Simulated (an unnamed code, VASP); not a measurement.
# ZnGa23O36: VASP beside the unnamed code

Aim: how closely do two programs agree when they are given the same cell, functional and k mesh? The structure shown is the end of the VASP relaxation below.

Program: the unnamed code. Level of theory: plane waves, with VASP 6.6.1 beside it; single point at PBEsol. Results are calculated unless marked as measured.

## 1. The starting structure

The cell holds 60 atoms: 1 Zn, 23 Ga and 36 O. Cell: a = 7.594 Å, b = 22.783 Å, c = 12.349 Å, α = 50.9°, β = 50.9°, γ = 23.3°. It derives from Ga2O3. Nearest the centre at fractional (0.342, 0.114, 0.999): Zn1 at 0.06 Å, O25 at 2.00 Å, O51 at 2.06 Å, O54 at 2.07 Å, O43 at 2.09 Å, O39 at 2.16 Å, O42 at 2.16 Å, Ga2 at 3.05 Å. The cell carries charge −1.

## 2. VASP: relaxation, PBEsol

This run makes the geometry at which the two programs are then compared.

Lines of VASP's logs that name or quote its potential files are left out.

INCAR

```
SYSTEM = ZnGa23O36
PREC = Normal
ENCUT = 400
EDIFF = 1E-05
NELM = 120
ISMEAR = 0
SIGMA = 0.05
LREAL = Auto
ALGO = Fast
GGA = PS
NELECT = 298
LORBIT = 11
LWAVE = True
LCHARG = .FALSE.
KPAR = 4
NCORE = 2
IBRION = 2
NSW = 50
ISIF = 2
EDIFFG = -0.03
POTIM = 0.4
MAXMIX = 40
ISYM = 0
```

POSCAR

```
ZnGa23O36
1.0
    4.7791884573      1.5354041827      5.6989087678
   14.3375653719     -4.6062125481     17.0967263034
   12.3492581518      0.0000000000      0.0128705660
Zn Ga O
1 23 36
Direct
    0.3505733300      0.1115066200      0.9992244300
    0.3416770500      0.4472256800      0.9990579400
    0.8416770500      0.2805590200      0.4990579400
    0.3416770500      0.7805590200      0.9990579400
    0.8416770500      0.6138923500      0.4990579400
    0.8416770500      0.9472256800      0.4990579400
    0.1583229500      0.0527743200      0.5009420600
    0.1583229500      0.3861076500      0.5009420600
    0.6583229500      0.2194409800      0.0009420600
    0.1583229500      0.7194409800      0.5009420600
    0.6583229500      0.5527743200      0.0009420600
    0.6663820100      0.8845820600      0.0045568900
    0.1015821200      0.0338607100      0.8067858500
    0.1015821200      0.3671940400      0.8067858500
    0.6015821200      0.2005273700      0.3067858500
    0.1015821200      0.7005273700      0.8067858500
    0.6015821200      0.5338607100      0.3067858500
    0.6015821200      0.8671940400      0.3067858500
    0.3903537900      0.1370984200      0.6934871400
    0.3984178800      0.4661392900      0.6932141500
    0.8984178800      0.2994726300      0.1932141500
    0.3984178800      0.7994726300      0.6932141500
    0.8984178800      0.6328059600      0.1932141500
    0.8984178800      0.9661392900      0.1932141500
    0.3801894400      0.1218304900      0.1286656700
    0.3721705500      0.4573901800      0.1311538800
    0.8721705500      0.2907235200      0.6311538800
    0.3721705500      0.7907235200      0.1311538800
    0.8721705500      0.6240568500      0.6311538800
    0.8721705500      0.9573901800      0.6311538800
    0.1278294500      0.0426098200      0.3688461200
    0.1278294500      0.3759431500      0.3688461200
    0.6278294500      0.2092764800      0.8688461200
    0.1278294500      0.7092764800      0.3688461200
    0.6278294500      0.5426098200      0.8688461200
    0.6278294500      0.8759431500      0.8688461200
    0.2199154700      0.0733051600      0.6068594000
    0.2199154700      0.4066384900      0.6068594000
    0.7199154700      0.2399718200      0.1068594000
    0.2199154700      0.7399718200      0.6068594000
    0.7199154700      0.5733051600      0.1068594000
    0.7421684200      0.8974618300      0.1104002100
    0.2836270600      0.0907064300      0.8918138800
    0.2800845300      0.4266948400      0.8931406000
    0.7800845300      0.2600281800      0.3931406000
    0.2800845300      0.7600281800      0.8931406000
    0.7800845300      0.5933615100      0.3931406000
    0.7800845300      0.9266948400      0.3931406000
    0.4440264000      0.1480088000      0.3880687000
    0.4440264000      0.4813421300      0.3880687000
    0.9354737900      0.3156700600      0.8922482800
    0.4440264000      0.8146754700      0.3880687000
    0.9440264000      0.6480088000      0.8880687000
    0.9440264000      0.9813421300      0.8880687000
    0.0559736000      0.0186578700      0.1119313000
    0.0559736000      0.3519912000      0.1119313000
    0.5559736000      0.1853245300      0.6119313000
    0.0559736000      0.6853245300      0.1119313000
    0.5559736000      0.5186578700      0.6119313000
    0.5559736000      0.8519912000      0.6119313000
```

KPOINTS

```
Automatic mesh
0
Gamma
4 2 1
0 0 0
```

The projector-augmented-wave data sets are Zn, Ga and O (PBE family, release 64).

Launch:

```console
$ mpirun -np 8 vasp_std
```

Numbers of over 12 decimals in the logs are rounded to 6 here.

The program printed:

```text
[banner, memory and clock lines left out]
running    8 mpi-ranks, on    1 nodes
[...]
|                                                                             |
|               ----> ADVICE to this user running VASP <----                  |
|                                                                             |
|     You enforced a specific xc type in the INCAR file but a different       |
|     [... a line on the potential file left out ...]
|     I HOPE YOU KNOW WHAT YOU ARE DOING!                                     |
|                                                                             |

 LDA part: xc-table for (Slater+PW92), standard interpolation
 POSCAR, INCAR and KPOINTS ok, starting setup
[...]
entering main loop
       N       E                     dE             d eps       ncg     rms          rms(c)
DAV:   1     0.189392476114E+04    0.18939E+04   -0.13016E+05  2160   0.129E+03
DAV:   2    -0.217563492904E+03   -0.21115E+04   -0.20398E+04  2480   0.328E+02
[...]
RMM:  15    -0.377637159816E+03   -0.80515E-05   -0.11261E-04  1931   0.202E-02    0.129E-02
RMM:  16    -0.377637159107E+03    0.70935E-06   -0.38348E-05  1573   0.134E-02
   1 F= -.37763716E+03 E0= -.37763716E+03  d E =-.377637E+03
[... from here on, the cycles between the ionic steps are left out ...]
   2 F= -.37785211E+03 E0= -.37785211E+03  d E =-.214951E+00
   5 F= -.37801304E+03 E0= -.37801304E+03  d E =-.709378E-01
   6 F= -.37804089E+03 E0= -.37804089E+03  d E =-.278551E-01
   7 F= -.37804211E+03 E0= -.37804211E+03  d E =-.290785E-01
   8 F= -.37805346E+03 E0= -.37805346E+03  d E =-.113453E-01
   9 F= -.37805356E+03 E0= -.37805356E+03  d E =-.114493E-01
  10 F= -.37805869E+03 E0= -.37805869E+03  d E =-.512216E-02
  11 F= -.37805912E+03 E0= -.37805912E+03  d E =-.555704E-02
  12 F= -.37806219E+03 E0= -.37806219E+03  d E =-.306760E-02
  13 F= -.37806226E+03 E0= -.37806226E+03  d E =-.313679E-02
  14 F= -.37806361E+03 E0= -.37806361E+03  d E =-.135350E-02
  15 F= -.37806364E+03 E0= -.37806364E+03  d E =-.138129E-02
  16 F= -.37806447E+03 E0= -.37806447E+03  d E =-.836158E-03
 trial-energy change:   -0.000836  1 .order   -0.000810   -0.001417   -0.000202
 step:   1.3808(harm=  1.3808)  dis= 0.00326  next Energy=  -378.064465 (dE=-0.827E-03)
 reached required accuracy - stopping structural energy minimisation
 writing wavefunctions
```

OUTCAR, selected parts (step 2):

```text
  Total      -10.0439507     -9.6585945     -9.5541899      0.0080880     -0.1561118      0.2091704
  in kB      -24.8421028    -23.8889862    -23.6307580      0.0200043     -0.3861176      0.5173495
  external PRESSURE =     -24.1206157 kB  Pullay stress =       0.0000000 kB

 POSITION                                       TOTAL-FORCE (eV/Angst)
 -----------------------------------------------------------------------------------
     15.59618      0.00471      3.96736         0.000669     -0.003479     -0.012250
     20.38162     -1.51723      9.59836        -0.017494     -0.003130     -0.010720
     14.21975      0.00141      9.59506        -0.015169      0.002053     -0.003693
     25.16745     -3.08113     15.30522         0.004525     -0.004764     -0.008625
     18.99577     -1.53253     15.29599        -0.012720      0.001210      0.001012
     23.77679     -3.07126     20.99365        -0.008509     -0.001901      0.005190
      7.69935     -0.00063      1.81038         0.006116     -0.009805     -0.005768
     12.48824     -1.53438      7.50674        -0.011543      0.002571     -0.005239
      6.31711      0.01051      7.50748         0.011691      0.012346      0.003909
     17.25836     -3.07154     13.21624         0.000701     -0.004747      0.001841
     11.08338     -1.53361     13.21167        -0.007572     -0.003276     -0.016428
     15.87928     -3.07305     18.91621         0.011364     -0.015099      0.009219
     10.94659      0.01486      1.15766        -0.013637      0.006207      0.000958
     15.71965     -1.54174      6.84971        -0.000355      0.001201      0.006492
[...]
-----------------------------------------------------------------------------------
    total drift:                               -0.017688     -0.059456     -0.008245

  FREE ENERGIE OF THE ION-ELECTRON SYSTEM (eV)
  ---------------------------------------------------
  free  energy   TOTEN  =      -378.0644744244 eV

  energy  without entropy=     -378.0644744244  energy(sigma->0) =     -378.06447442

 reached required accuracy - stopping structural energy minimisation

[... 3 further parts left out ...]
[key lines of the parts left out:]
E-fermi :   2.0995
```

The cell is charged against a uniform background. The gap is read on the k-mesh alone, so it is an upper bound where the band edges lie off the mesh. The data set Ga keeps the semicore shell frozen, which is cheaper and a little less accurate.

(Continued in part 2 of 2.)

[Lines on the potential files, build, host, timing and source positions are cut from VASP's logs without a mark.]

[Logs are printed without paths, hosts, clocks, repeated set-up lines and the standing remarks that a program may print on its own settings, such as how far it seeks lower states.]

[Hosts, paths, dates, database ids (printed as entryN), source tags and the programs' standing remarks are cut or masked in the printed files.]
